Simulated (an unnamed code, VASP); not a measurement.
# SnPHO3 in two plane-wave programs, part 2 of 2

One calculation is typed for both programs; each brings its own data sets. How far apart do they land? The cell is taken from a series of runs on this material, whose earlier steps may have relaxed, scaled, displaced or heated it; both programs get it as it stands.

VASP 6.6.1 and the unnamed code.

So far: The starting structure; the unnamed code: G0W0 gap, PBE.

### 3. VASP: G0W0 gap, PBE

Level of this step: G0W0 on PBE; plane waves and PAW (Sn_d_GW, H_GW, P_GW, O_GW) (VASP).

The same cell, functional and mesh now go to VASP, with its own data sets.

Lines of VASP's logs that name or quote its potential files are left out.

The run reads the wave functions of an earlier VASP run, which isn't shown here.

INCAR reads:

```
SYSTEM = SnPHO3
PREC = Accurate
ENCUT = 440
ISMEAR = 0
SIGMA = 0.01
LREAL = .FALSE.
GGA = PE
NBANDS = 697
ALGO = EVGW0
NELMGW = 1
ENCUTGW = 140
NOMEGA = 64
PRECFOCK = Fast
NBANDSGW = 46
LWAVE = .FALSE.
LCHARG = .FALSE.
```

POSCAR reads:

```
SnPHO3
1.0
    3.3963360000     -6.1734000000      0.0000000000
    3.3963360000      6.1734000000      0.0000000000
   -2.3101938725      0.0000000000      4.0161146174
Sn H P O
2 2 2 6
Direct
    0.0409366596      0.7706462133      0.9419380657
    0.7706462133      0.0409366596      0.4419380657
    0.4024485663      0.2940348643      0.9029233017
    0.2940348643      0.4024485663      0.4029233017
    0.6357651734      0.3652921115      0.1089921134
    0.3652921115      0.6357651734      0.6089921134
    0.7661188304      0.6129676473      0.4152551996
    0.6129676473      0.7661188304      0.9152551996
    0.5642011860      0.1396317918      0.1791805295
    0.1396317918      0.5642011860      0.6791805295
    0.7888262016      0.3998507544      0.9085807901
    0.3998507544      0.7888262016      0.4085807901
```

KPOINTS reads:

```
Automatic mesh
0
Gamma
2 2 4
0 0 0
```

The projector-augmented-wave data sets are Sn_d_GW, H_GW, P_GW and O_GW (PBE family, release 64).

Run with:

```bash
export OMP_NUM_THREADS=3
mpirun -np 1 vasp_std
```

Numbers of over 12 decimals in the logs are rounded to 6 here.

What it wrote:

```text
[banner, memory and clock lines left out]
running    1 mpi-ranks, on    1 nodes
 distrk:  each k-point on    1 cores,    1 groups
 distr:  one band on    1 cores,    1 groups
 Offloading initialized ...    1 GPUs detected
 POSCAR found type information on POSCAR SnH P O
 POSCAR found :  4 types and      12 ions
|                                                                             |
|           W    W    AA    RRRRR   N    N  II  N    N   GGGG   !!!           |
|           W    W   A  A   R    R  NN   N  II  NN   N  G    G  !!!           |
|           W    W  A    A  R    R  N N  N  II  N N  N  G       !!!           |
|           W WW W  AAAAAA  RRRRR   N  N N  II  N  N N  G  GGG   !            |
|           WW  WW  A    A  R   R   N   NN  II  N   NN  G    G                |
|           W    W  A    A  R    R  N    N  II  N    N   GGGG   !!!           |
|                                                                             |
|     The default for ENCUTGWSOFT is different in this version of VASP.       |
|     please manually set ENCUTGWSOFT =140 in the INCAR file.                 |
|                                                                             |

 LDA part: xc-table for (Slater+PW92), standard interpolation
 found WAVECAR, reading the header
 POSCAR, INCAR and KPOINTS ok, starting setup
 FFT: planning ... GRIDC
 FFT: planning ... GRID_SOFT
 FFT: planning ... GRID
 reading WAVECAR
 the WAVECAR file was read successfully
 initial charge from wavefunction

 The Fermi energy was updated, please check that it is located mid-gap
 values below the HOMO (VB) or above the LUMO (CB) will cause erroneous energies
 E-fermi :   3.9285

 calculate exact exchange contribution
 the WAVEDER file was read successfully
energies w=
    0.000    0.000    0.545    0.000    1.089    0.000    1.630    0.000
    2.168    0.000    2.701    0.000    3.229    0.000    3.751    0.000
    4.267    0.000    4.775    0.000    5.277    0.000    5.772    0.000
    6.260    0.000    6.741    0.000    7.217    0.000    7.686    0.000
    8.151    0.000    8.612    0.000    9.069    0.000    9.524    0.000
    9.977    0.000   10.428    0.000   10.880    0.000   11.333    0.000
   11.789    0.000   12.247    0.000   12.711    0.000   13.180    0.000
   13.656    0.000   14.141    0.000   14.637    0.000   15.145    0.000
   15.667    0.000   16.206    0.000   16.763    0.000   17.341    0.000
   17.945    0.000   18.575    0.000   19.238    0.000   19.936    0.000
   20.676    0.000   21.463    0.000   22.304    0.000   23.207    0.000
   24.182    0.000   25.241    0.000   26.396    0.000   27.666    0.000
   29.071    0.000   30.636    0.000   32.394    0.000   34.387    0.000
   36.667    0.000   39.304    0.000   42.393    0.000   46.062    0.000
   50.492    0.000   55.950    0.000   62.835    0.000   71.787    0.000
   83.885    0.000  101.117    0.000  127.581    0.000  173.300    0.000
 responsefunction array rank=     643
 LDA part: xc-table for (Slater+PW92), standard interpolation

 allocating  64 responsefunctions rank=   643
 shmem allocating  64 responsefunctions rank=   643
 response function shared by NCSHMEM nodes    1
 Doing            64  frequencies on each core in blocks of            64
NQ=   1    0.0000    0.0000    0.0000,
|.........|.........|.........|.........|.........|.........|.........|.........
 performed       1378000 updates of chi_q(r,r)
 total number of BLAS operations       4559.38 Gflops
NQ=   2    0.5000    0.0000    0.0000,
|.........|.........|.........|.........|.........|.........|.........|.........
 performed       2948000 updates of chi_q(r,r)
 total number of BLAS operations       9578.81 Gflops
NQ=   3    0.5000    0.5000    0.0000,
|.........|.........|.........|.........|.........|.........|.........|.........
 performed       4326000 updates of chi_q(r,r)
 total number of BLAS operations      14039.46 Gflops
NQ=   4    0.0000    0.0000    0.2500,
|.........|.........|.........|.........|.........|.........|.........|.........
 performed       5896000 updates of chi_q(r,r)
 total number of BLAS operations      19202.86 Gflops
NQ=   5    0.5000    0.0000    0.2500,
|.........|.........|.........|.........|.........|.........|.........|.........
 performed       7723000 updates of chi_q(r,r)
 total number of BLAS operations      25004.99 Gflops
NQ=   6    0.5000    0.5000    0.2500,
|.........|.........|.........|.........|.........|.........|.........|.........
 performed       9293000 updates of chi_q(r,r)
 total number of BLAS operations      30008.54 Gflops
NQ=   7    0.0000    0.0000    0.5000,
|.........|.........|.........|.........|.........|.........|.........|.........
 performed      10671000 updates of chi_q(r,r)
 total number of BLAS operations      34330.03 Gflops
NQ=   8    0.5000    0.0000    0.5000,
|.........|.........|.........|.........|.........|.........|.........|.........
 performed      12241000 updates of chi_q(r,r)
 total number of BLAS operations      39254.60 Gflops
NQ=   9    0.5000    0.5000    0.5000,
|.........|.........|.........|.........|.........|.........|.........|.........
 performed      13619000 updates of chi_q(r,r)
 total number of BLAS operations      43548.51 Gflops
 resolving degeneracies of screened two electron integrals

 calculate QP shifts <psi_nk| G(iteration)W_0 |psi_nk>: iteration 1
 entering main loop
```

From OUTCAR (step 3):

```text
ion  position               nearest neighbor table
   1  0.041  0.771  0.942-  11 2.17  10 2.17   7 2.25
   2  0.771  0.041  0.442-  12 2.17   9 2.17   8 2.25
   3  0.402  0.294  0.903-   5 1.41
   4  0.294  0.402  0.403-   6 1.41
   5  0.636  0.365  0.109-   3 1.41   9 1.54   7 1.54  11 1.55
   6  0.365  0.636  0.609-   4 1.41  10 1.54   8 1.54  12 1.55
   7  0.766  0.613  0.415-   5 1.54   1 2.25
   8  0.613  0.766  0.915-   6 1.54   2 2.25
   9  0.564  0.140  0.179-   5 1.54   2 2.17
  10  0.140  0.564  0.679-   6 1.54   1 2.17
  11  0.789  0.400  0.909-   5 1.55   1 2.17
  12  0.400  0.789  0.409-   6 1.55   2 2.17

  LATTYP: Found a base centered monoclinic cell.
 ALAT       =     6.7926720000
 B/A-ratio  =     1.8176646834
 C/A-ratio  =     0.6820821147
 COS(beta)  =    -0.4986216387

 Subroutine GETGRP returns: Found  2 space group operations
 (whereof  1 operations were pure point group operations)

The static configuration has the point symmetry C_1 .
 The point group associated with its full space group is C_1h.

 Found      9 irreducible k-points:

   k-points           NKPTS =      9   k-points in BZ     NKDIM =     16   number of bands    NBANDS=    697

   dimension x,y,z NGX =    48 NGY =   48 NGZ =   32
   dimension x,y,z NGXF=    96 NGYF=   96 NGZF=   64

   ENCUT  =  440.0 eV  32.34 Ry    5.69 a.u.  12.05 12.05  7.92*2*pi/ulx,y,z

   NELECT =      76.0000    total number of electrons

  energy-cutoff  :      440.00
  volume of cell :      168.41
      direct lattice vectors                 reciprocal lattice vectors
     3.396336000 -6.173400000  0.000000000     0.147217472 -0.080992646  0.084684063
     3.396336000  6.173400000  0.000000000     0.147217472  0.080992646  0.084684063
    -2.310193873  0.000000000  4.016114617    -0.000000000  0.000000000  0.248996878

 k-points in reciprocal lattice and weights: Automatic mesh
   0.00000000  0.00000000  0.00000000       0.063
   0.50000000  0.00000000  0.00000000       0.125
   0.50000000  0.50000000  0.00000000       0.063
   0.00000000  0.00000000  0.25000000       0.125
   0.50000000  0.00000000  0.25000000       0.250
   0.50000000  0.50000000  0.25000000       0.125
   0.00000000  0.00000000  0.50000000       0.063
   0.50000000  0.00000000  0.50000000       0.125
   0.50000000  0.50000000  0.50000000       0.063

 E-fermi :   3.9285

 QP shifts <psi_nk| G(iteration)W_0 |psi_nk>: iteration 1
 for sc-GW calculations column KS-energies equals QP-energies in previous step
 and V_xc(KS)=  KS-energies - (<T + V_ion + V_H > + <T+V_H+V_ion>^1  + <V_x>^1)
 k-point   1 :       0.0000    0.0000    0.0000
  band No.  KS-energies  QP-energies   sigma(KS)   V_xc(KS)     V^pw_x(r,r')   Z            occupation Imag(sigma)
    ...
     35       0.3416      -0.7920     -19.6765     -18.1733     -23.4755       0.7542       2.0000       0.0813
     36       0.4968      -0.5661     -20.3968     -18.9688     -24.6988       0.7444       2.0000       0.0886
     37       1.3179       0.1888     -17.5953     -16.1380     -20.0421       0.7748       2.0000       0.0668
     38       2.2249       1.2158     -16.5567     -15.2740     -18.1328       0.7868       2.0000       0.0571
     39       5.9726       6.6619      -9.6055     -10.4542      -6.0949       0.8121       0.0000      -0.0477
     40       7.1547       7.8610      -9.0707      -9.9483      -5.2993       0.8049       0.0000      -0.0556
     41       7.1832       8.0384     -11.0859     -12.1573      -7.5134       0.7982       0.0000      -0.0499
     42       7.4852       8.3146     -10.5088     -11.5463      -6.7973       0.7994       0.0000      -0.0551
    ...

 k-point   2 :       0.5000    0.0000    0.0000
  band No.  KS-energies  QP-energies   sigma(KS)   V_xc(KS)     V^pw_x(r,r')   Z            occupation Imag(sigma)
    ...
     35       0.3125      -0.8520     -19.6989     -18.1479     -23.6558       0.7508       2.0000       0.0847
     36       0.4780      -0.5811     -20.3890     -18.9655     -24.6798       0.7440       2.0000       0.0893
     37       1.2451       0.1576     -16.6795     -15.2775     -18.9650       0.7756       2.0000       0.0648
     38       1.9236       0.8739     -16.6595     -15.3221     -18.4401       0.7849       2.0000       0.0588
     39       6.5228       7.2692     -10.1522     -11.0772      -6.5157       0.8069       0.0000      -0.0475
     40       6.8597       7.6015     -10.0795     -11.0012      -6.4203       0.8049       0.0000      -0.0509
     41       7.0005       7.7918     -10.1647     -11.1514      -6.5092       0.8019       0.0000      -0.0520
     42       7.6524       8.4833      -9.9851     -11.0202      -6.1139       0.8027       0.0000      -0.0579
    ...

 k-point   3 :       0.5000    0.5000    0.0000
  band No.  KS-energies  QP-energies   sigma(KS)   V_xc(KS)     V^pw_x(r,r')   Z            occupation Imag(sigma)
    ...
     35       0.4036      -0.6686     -20.2923     -18.8488     -24.6240       0.7428       2.0000       0.0905
     36       0.4136      -0.6454     -20.3365     -18.9183     -24.5173       0.7467       2.0000       0.0873
     37       1.4539       0.3523     -16.1726     -14.7653     -18.0709       0.7828       2.0000       0.0606
     38       1.4603       0.3017     -16.3260     -14.8496     -18.1596       0.7848       2.0000       0.0605
     39       6.2672       6.9621      -9.3231     -10.1823      -5.7401       0.8087       0.0000      -0.0488
     40       6.7506       7.5458     -10.6752     -11.6603      -7.1632       0.8071       0.0000      -0.0488
     41       7.2724       8.1033     -10.9197     -11.9587      -7.2454       0.7997       0.0000      -0.0498
     42       7.3759       8.1942     -10.5812     -11.5987      -6.8759       0.8043       0.0000      -0.0523
    ...

 k-point   4 :       0.0000    0.0000    0.2500
  band No.  KS-energies  QP-energies   sigma(KS)   V_xc(KS)     V^pw_x(r,r')   Z            occupation Imag(sigma)
    ...
     35       0.3141      -0.8204     -19.6627     -18.1498     -23.6218       0.7498       2.0000       0.0869
     36       0.7223      -0.3217     -20.1198     -18.7247     -24.2047       0.7484       2.0000       0.0856
     37       1.1411       0.0117     -17.2855     -15.8246     -19.7486       0.7731       2.0000       0.0681
     38       1.9090       0.8628     -16.5399     -15.2071     -18.2690       0.7850       2.0000       0.0589
     39       5.9390       6.6338      -9.8808     -10.7385      -6.3656       0.8101       0.0000      -0.0464
     40       6.4340       7.0884      -9.5873     -10.4014      -6.1632       0.8040       0.0000      -0.0505
     41       7.2633       8.0964     -10.4510     -11.4907      -6.7909       0.8013       0.0000      -0.0525
     42       7.8225       8.7182     -10.8266     -11.9473      -7.1583       0.7992       0.0000      -0.0550
    ...

[... 4 further parts left out ...]
```

### 4. Side by side

Known differences besides the potentials themselves: fixed occupations in the unnamed code, narrow Gaussian smearing in VASP; the cutoff is 420 eV in the unnamed code and 440 eV in VASP; VASP leaves aspherical gradient terms in its spheres out (LASPH is not set), the unnamed code keeps them; the unnamed code integrates over frequency by contour deformation, VASP on a grid of NOMEGA points; the unnamed code's G0W0 levels solve the quasiparticle equation, VASP's are linearised. Total energies have different zeros and are not compared.

The two programs side by side:

```csv
quantity,unnamed code,VASP,difference
G0W0 gap on the mesh (eV),5.03,5.02,+0.01
Kohn-Sham gap under it (eV),3.41,3.41,0.00
```

### 5. Results

```
difference in G0W0 gap on the mesh (G0W0 gap, PBE) : 0.010 eV
```

**Reading.** The difference in G0W0 gap on the mesh is 0.010 eV (G0W0 gap, PBE). Such differences can come from data sets, numerical settings and the points named under the comparisons, not from the functional's error against experiment.

[Lines on the potential files, build, host, timing and source positions are cut from VASP's logs without a mark.]

[Logs are printed without paths, hosts, clocks, repeated set-up lines and the standing remarks that a program may print on its own settings, such as how far it seeks lower states.]

[Hosts, paths, dates, database ids (printed as entryN), source tags and the programs' standing remarks are cut or masked in the printed files.]

[VASP runs that did not converge can be left out without a line of their own.]
